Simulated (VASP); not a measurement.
# CaHCl (P4/nmm) in VASP: further runs

Runs on CaHCl. Level: LDA. Tasks: single point.

Everything below comes from runs of VASP 6.6.1. Logs are shortened: lines on timing, memory, paths and dates and some standing lists are left out, and cuts for length are marked.

### 1 The cell of the first run

The structure is tetragonal, space group P4/nmm (No. 129). Conventional cell: a = 3.851 Å, b = 3.851 Å, c = 6.861 Å, α = 90.00°, β = 90.00°, γ = 90.00°. Within 3.2 Å of Ca (site symmetry 4mm) lie 4 H at 2.34 Å and 5 Cl at 2.92 to 3.17 Å. H (site symmetry -4m2) has 4 Ca at 2.34 Å and 4 H at 2.72 Å and 4 Cl at 3.05 Å within 3.1 Å. Within 3.9 Å of Cl (site symmetry 4mm) lie 6 Ca at 2.92 to 3.69 Å and 4 H at 3.05 Å and 8 Cl at 3.45 to 3.85 Å.

### 2 Single point, LDA

INCAR reads:

```
PREC = Accurate ; ENCUT = 520
EDIFF = 1E-6 ; ISMEAR = 0
SIGMA = 0.01 ; LREAL = False
LASPH = True ; NELM = 60
ALGO = Normal ; ISIF = 2
LWAVE = False ; LCHARG = False
GGA = CA ; NBANDS = 27
```

KPOINTS reads:

```
Automatic mesh
0
Gamma
  4 4 2
```

POSCAR reads:

```
CaHCl
1.0
    3.8510000000      0.0000000000      0.0000000000
    0.0000000000      3.8510000000      0.0000000000
    0.0000000000      0.0000000000      6.8610000000
Ca H Cl
2 2 2
Direct
    1.0000000000      0.5000000000      0.1928968091
    0.5000000000      1.0000000000      0.8071031909
    0.0000000000      0.0000000000      0.0000000000
    0.5000000000      0.5000000000      0.0000000000
    0.0000000000      0.5000000000      0.6545573978
    0.5000000000      0.0000000000      0.3454426022
```

Potentials or basis: VASP PAW LDA potentials, release 64 (Ca_sv, H, Cl).

Launch:

```sh
cat potpaw_LDA.64/Ca_sv/POTCAR potpaw_LDA.64/H/POTCAR potpaw_LDA.64/Cl/POTCAR > POTCAR
mpirun -np 1 vasp_std > vasp.out
```

OUTCAR:

```text
PREC = Accurate
   ENCUT = 520
   EDIFF = 1E-6
   ISMEAR = 0
   LREAL = False
   LASPH = True
   NELM = 60
   ISIF = 2
   GGA = CA

 ion  position               nearest neighbor table
   1  0.000  0.500  0.193-   6 2.92   6 2.92   6 2.92   6 2.92
   2  0.500  0.000  0.807-   5 2.92   5 2.92   5 2.92   5 2.92
   3  0.000  0.000  0.000-
   4  0.500  0.500  0.000-
   5  0.000  0.500  0.655-   2 2.92   2 2.92   2 2.92   2 2.92
   6  0.500  0.000  0.345-   1 2.92   1 2.92   1 2.92   1 2.92

  LATTYP: Found a simple tetragonal cell.
 ALAT       =     3.8510000000
 C/A-ratio  =     1.7816151649

  Lattice vectors:

 A1 = (   3.8510000000,   0.0000000000,   0.0000000000)
 A2 = (   0.0000000000,   3.8510000000,   0.0000000000)
 A3 = (   0.0000000000,   0.0000000000,   6.8610000000)

Analysis of symmetry for initial positions (statically):
=====================================================================
 Subroutine PRICEL returns:
 Original cell was already a primitive cell.

 Routine SETGRP: Setting up the symmetry group for a
 simple tetragonal supercell.

 Subroutine GETGRP returns: Found 16 space group operations
 (whereof  8 operations were pure point group operations)
 out of a pool of 16 trial point group operations.

The static configuration has the point symmetry D_2d.
 The point group associated with its full space group is D_4h.

Analysis of symmetry for dynamics (positions and initial velocities):
=====================================================================
 Subroutine PRICEL returns:
 Original cell was already a primitive cell.

 Routine SETGRP: Setting up the symmetry group for a
 simple tetragonal supercell.

 Subroutine GETGRP returns: Found 16 space group operations
 (whereof  8 operations were pure point group operations)
 out of a pool of 16 trial point group operations.

The dynamic configuration has the point symmetry D_2d.
 The point group associated with its full space group is D_4h.

 Subroutine INISYM returns: Found 16 space group operations
 (whereof  8 operations are pure point group operations),
 and found     1 'primitive' translations

----------------------------------------------------------------------------------------

                                     Primitive cell

  volume of cell :     101.7500

  direct lattice vectors                    reciprocal lattice vectors
     3.851000000  0.000000000  0.000000000     0.259672812  0.000000000  0.000000000
     0.000000000  3.851000000  0.000000000     0.000000000  0.259672812  0.000000000
     0.000000000  0.000000000  6.861000000     0.000000000  0.000000000  0.145751348

  length of vectors
     3.851000000  3.851000000  6.861000000     0.259672812  0.259672812  0.145751348

  position of ions in fractional coordinates (direct lattice)
     0.000000000  0.500000000  0.192896809
     0.500000000  0.000000000  0.807103191
     0.000000000  0.000000000  0.000000000
     0.500000000  0.500000000  0.000000000
     0.000000000  0.500000000  0.654557398
     0.500000000  0.000000000  0.345442602

  ion indices of the primitive-cell ions
   primitive index   ion index
                 1           1
                 2           2
                 3           3
                 4           4
                 5           5
                 6           6

----------------------------------------------------------------------------------------

 KPOINTS: Automatic mesh

Automatic generation of k-mesh.
 Grid dimensions read from file:
 generate k-points for:    4    4    2

 Generating k-lattice:

  Cartesian coordinates                     Fractional coordinates (reciprocal lattice)
     0.064918203  0.000000000  0.000000000     0.250000000  0.000000000  0.000000000
     0.000000000  0.064918203  0.000000000     0.000000000  0.250000000  0.000000000
     0.000000000  0.000000000  0.072875674     0.000000000  0.000000000  0.500000000

  Length of vectors
     0.064918203  0.064918203  0.072875674

  Shift w.r.t. Gamma in fractional coordinates (k-lattice)
     0.000000000  0.000000000  0.000000000

 Subroutine IBZKPT returns following result:
 ===========================================

 Found     12 irreducible k-points:

 Following reciprocal coordinates:
            Coordinates               Weight
  0.000000  0.000000  0.000000      1.000000
  0.250000  0.000000  0.000000      4.000000
  0.500000  0.000000  0.000000      2.000000
  0.250000  0.250000  0.000000      4.000000
  0.500000  0.250000  0.000000      4.000000
  0.500000  0.500000  0.000000      1.000000
  0.000000  0.000000  0.500000      1.000000
  0.250000  0.000000  0.500000      4.000000
  0.500000  0.000000  0.500000      2.000000
  0.250000  0.250000  0.500000      4.000000
  0.500000  0.250000  0.500000      4.000000
  0.500000  0.500000  0.500000      1.000000
   k-points           NKPTS =     12   k-points in BZ     NKDIM =     12   number of bands    NBANDS=     27
   number of dos      NEDOS =    301   number of ions     NIONS =      6
   total plane-waves  NPLWV =  48600
   dimension x,y,z NGX =    30 NGY =   30 NGZ =   54
   dimension x,y,z NGXF=    60 NGYF=   60 NGZF=  108
   ions per type =               2   2   2
   NGX,Y,Z   is equivalent  to a cutoff of  12.95, 12.95, 13.08 a.u.
   NGXF,Y,Z  is equivalent  to a cutoff of  25.90, 25.90, 26.17 a.u.
 SYSTEM =  unknown system
   PREC   = accura    normal or accurate (medium, high low for compatibility)
   ISTART =      0    job   : 0-new  1-cont  2-samecut
   ICHARG =      2    charge: 1-file 2-atom 10-const
   ISPIN  =      1    spin polarized calculation?
   LNONCOLLINEAR =      F non collinear calculations
   LSORBIT =      F    spin-orbit coupling
   LASPH  =      T    aspherical Exc in radial PAW
   ENCUT  =  520.0 eV  38.22 Ry    6.18 a.u.   7.16  7.16 12.76*2*pi/ulx,y,z
   NELM   =     60;   NELMIN=  2; NELMDL= -5     # of ELM steps
   EDIFF  = 0.1E-05   stopping-criterion for ELM
   LREAL  =      F    real-space projection
   EDIFFG = 0.1E-04   stopping-criterion for IOM
   NSW    =      0    number of steps for IOM
   IBRION =     -1    ionic relax: 0-MD 1-quasi-New 2-CG
   NFREE  =      0    steps in history (QN), initial steepest desc. (CG)
   ISIF   =      2    stress and relaxation
   ISYM   =      2    0-nonsym 1-usesym 2-fastsym
   POTIM  = 0.5000    time-step for ionic-motion
   TEBEG  =    0.0;   TEEND  =   0.0 temperature during run
   PSTRESS=    0.0 pullay stress
   NELECT =      36.0000    total number of electrons
   NUPDOWN=      -1.0000    fix difference up-down
   EMIN   =  10.00;   EMAX   =-10.00  energy-range for DOS
   EFERMI =   0.00;   METHOD = LEGACY
   ISMEAR =     0;   SIGMA  =   0.01  broadening in eV -4-tet -1-fermi 0-gaus
   EFERMI_NEDOS =   21; number of points for ismear=-14 and -15
   IALGO  =     38    algorithm
   IMIX   =      4    mixing-type and parameters
     AMIX     =   0.40;   BMIX     =  1.00
     AMIX_MAG =   1.60;   BMIX_MAG =  1.00
  volume/ion in A,a.u.               =      16.96       114.44
  Fermi-wavevector in a.u.,A,eV,Ry     =   1.157882  2.188079 18.241194  1.340690
  Thomas-Fermi vector in A             =   2.294489
   LORBIT       =      0    0 simple, 1 ext, 2 COOP (PROOUT), +10 PAW based schemes
   GGA     = CA    functional components
   LHFCALC =     F    Hartree Fock is set to
   AEXX    =    0.0000 exact exchange contribution
   IVDW    =     0    specifies the selected vdW correction
   LEPSILON=     F    determine dielectric tensor
   LRPA    =     F    only Hartree local field effects (RPA)
 non-spin polarized calculation
 Gauss-broadening in eV      SIGMA  =   0.01
  energy-cutoff  :      520.00
  volume of cell :      101.75
 maximum number of plane-waves:      2776
 NGX is ok and might be reduce to    30
   NGX = 15   NGY = 15   NGZ = 25

 number of electron      36.0000009 magnetization

 Free energy of the ion-electron system (eV)
  ---------------------------------------------------
  ext. energy  EPLUGINS =         0.00000000
  ---------------------------------------------------
  free energy    TOTEN  =       -25.46401656 eV

  energy without entropy =      -25.46401656  energy(sigma->0) =      -25.46401656

 E-fermi :   1.7038     XC(G=0):  -9.7078

 val. band max:        1.6335089539   @ k =   0.0000   0.0000   0.5000
 cond. band min:       5.1758095892   @ k =   0.0000   0.0000   0.5000
 fundamental gap:      3.5423006354
 Fermi energy:         1.7038014740

 k-point     1 :       0.0000    0.0000    0.0000
  band No.  band energies     occupation
      1     -36.8842      2.00000
      2     -36.8675      2.00000
      3     -18.2871      2.00000
      4     -18.1661      2.00000
      5     -18.1661      2.00000
      6     -18.1584      2.00000
[... 19 lines left out ...]
     26       7.7580      0.00000
     27       7.9354      0.00000

 k-point     2 :       0.2500    0.0000    0.0000
  band No.  band energies     occupation
      1     -36.8781      2.00000
      2     -36.8663      2.00000
      3     -18.2659      2.00000
      4     -18.2495      2.00000
      5     -18.1971      2.00000
      6     -18.1534      2.00000
[... 19 lines left out ...]
     26       7.9392      0.00000
     27       8.6118      0.00000

 k-point     3 :       0.5000    0.0000    0.0000
  band No.  band energies     occupation
      1     -36.8685      2.00000
      2     -36.8685      2.00000
      3     -18.3087      2.00000
      4     -18.3087      2.00000
      5     -18.1834      2.00000
      6     -18.1834      2.00000
[... 234 lines left out ...]
      1     -36.8650      2.00000
      2     -36.8650      2.00000
      3     -18.2939      2.00000
      4     -18.2939      2.00000
      5     -18.1905      2.00000
      6     -18.1905      2.00000
[... 19 lines left out ...]
     26       8.3617      0.00000
     27       8.7106      0.00000

 k-point    12 :       0.5000    0.5000    0.5000
  band No.  band energies     occupation
      1     -36.8615      2.00000
      2     -36.8615      2.00000
      3     -18.2848      2.00000
      4     -18.2848      2.00000
      5     -18.2098      2.00000
      6     -18.2098      2.00000
[... 19 lines left out ...]
     26       8.7393      0.00000
     27       8.8835      0.00000

------------------------ aborting loop because EDIFF is reached ----------------------------------------

  FORCE on cell =-STRESS in cart. coord.  units (eV):
  Direction    XX          YY          ZZ          XY          YZ          ZX
  --------------------------------------------------------------------------------------
  -------------------------------------------------------------------------------------
  Total       -3.1756324     -3.1756324     -2.5197852      0.0000000      0.0000000      0.0000000
  in kB      -50.0041848    -50.0041848    -39.6770752      0.0000000      0.0000000      0.0000000
  external PRESSURE =     -46.5618149 kB  Pullay stress =       0.0000000 kB

 VOLUME and BASIS-vectors are now :
 -----------------------------------------------------------------------------
  energy-cutoff  :      520.00
  volume of cell :      101.75
      direct lattice vectors                 reciprocal lattice vectors
     3.851000000  0.000000000  0.000000000     0.259672812  0.000000000  0.000000000
     0.000000000  3.851000000  0.000000000     0.000000000  0.259672812  0.000000000
     0.000000000  0.000000000  6.861000000     0.000000000  0.000000000  0.145751348

 POSITION                                       TOTAL-FORCE (eV/Angst)
 -----------------------------------------------------------------------------------
      0.00000      1.92550      1.32347        -0.000000     -0.000000     -0.001814
      1.92550      0.00000      5.53753        -0.000000     -0.000000      0.001814
      0.00000      0.00000      0.00000        -0.000000     -0.000000      0.000000
      1.92550      1.92550      0.00000        -0.000000      0.000000      0.000000
      0.00000      1.92550      4.49092        -0.000000     -0.000000     -0.010221
      1.92550      0.00000      2.37008         0.000000     -0.000000      0.010221
 -----------------------------------------------------------------------------------
    total drift:                                0.000000      0.000000      0.000000

  FREE ENERGIE OF THE ION-ELECTRON SYSTEM (eV)
  ---------------------------------------------------
  free  energy   TOTEN  =       -25.4640165626 eV

  energy  without entropy=      -25.4640165626  energy(sigma->0) =      -25.46401656
```

Run time: 51 s. Hardware: 1 thread of AMD EPYC 7R13 (Zen 3), shared host; peak memory 0.15 GiB.

Results:

| Property | Result |
| --- | --- |
| Free energy | -25.4640 eV |
| Pressure | -4.7 GPa |
| Largest force | 0.010 eV/Å |
| Band gap on the k mesh | 3.54 eV |

Forces in eV/Å, atoms in the order of the input:
```
Ca   0.000  0.000 -0.002
Ca   0.000  0.000  0.002
H    0.000  0.000  0.000
H    0.000  0.000  0.000
Cl   0.000  0.000 -0.010
Cl   0.000  0.000  0.010
```

Stress tensor (GPa, compression positive):
```
-5.00  0.00  0.00
 0.00 -5.00  0.00
 0.00  0.00 -3.97
```

Caveat: the k points lie up to 0.46 Å⁻¹ apart. A k mesh can miss the band edges.

### 3 Single point, LDA

This run uses another cell than the first one, of 18.94 Å³/atom.

INCAR reads:

```
SYSTEM = CaHCl
PREC = Accurate
ENCUT = 520
EDIFF = 1E-6
ISMEAR = 0
SIGMA = 0.01
LREAL = .False.
LASPH = .True.
NELM = 60
ALGO = Normal
ISIF = 2
LWAVE = .False.
LCHARG = .False.
GGA = CA
NBANDS = 27
```

KPOINTS reads:

```
regular mesh
0
Gamma
  4 4 2
  0 0 0
```

POSCAR reads:

```
CaHCl
1.0
    3.8510000000      0.0000000000      0.0000000000
    0.0000000000      3.8510000000      0.0000000000
    0.0000000000      0.0000000000      7.6610000000
Ca H Cl
2 2 2
Direct
    1.0000000000      0.5000000000      0.1205410530
    0.5000000000      1.0000000000      0.7750339372
    0.0000000000      0.0000000000      0.9477874951
    0.5000000000      0.5000000000      0.9477874951
    0.0000000000      0.5000000000      0.6384177400
    0.5000000000      0.0000000000      0.2571572502
```

Potentials or basis: VASP PAW LDA potentials, release 64 (Ca_sv, H, Cl).

Launch:

```sh
cat potpaw_LDA.64/Ca_sv/POTCAR potpaw_LDA.64/H/POTCAR potpaw_LDA.64/Cl/POTCAR > POTCAR
mpirun -np 1 vasp_std > vasp.out
```

Wall time 60 s (1 thread of AMD EPYC 7R13 (Zen 3), shared host); peak memory 0.16 GiB.

It converged, with:

```yaml
Free_energy: -25.1799 eV
Pressure: -5.2 GPa
Largest_force: 0.227 eV/Å
Band_gap_on_the_k_mesh: 3.68 eV
```

Forces on the atoms (eV/Å):
```
Ca   0.000  0.000 -0.227
Ca   0.000  0.000  0.227
H    0.000  0.000  0.000
H    0.000  0.000  0.000
Cl   0.000  0.000 -0.098
Cl   0.000  0.000  0.098
```

Stress tensor (GPa, compression positive):
```
-6.21  0.00  0.00
 0.00 -6.21  0.00
 0.00  0.00 -3.10
```

Levels at points of the mesh, in eV from the valence-band top:
```
           k point  band 15  band 16  band 17  band 18  band 19  band 20  band 21  band 22
(0.00, 0.00, 0.00)    -1.78    -1.78    -1.22    -0.01     3.79     4.98     5.11     5.11
(0.50, 0.00, 0.00)    -2.01    -2.01    -0.35    -0.35     4.42     4.42     5.35     5.35
(0.50, 0.50, 0.00)    -2.13    -2.13    -0.88    -0.88     4.15     4.15     6.55     6.55
(0.00, 0.00, 0.50)    -1.77    -1.77    -0.37     0.00     3.68     4.00     5.13     5.13
(0.50, 0.00, 0.50)    -2.01    -2.01    -0.64    -0.64     4.76     4.76     5.47     5.47
(0.50, 0.50, 0.50)    -2.17    -2.17    -0.83    -0.83     4.85     4.85     5.86     5.86
```

Caveat: the cell stands under tension. A k mesh can miss the band edges.
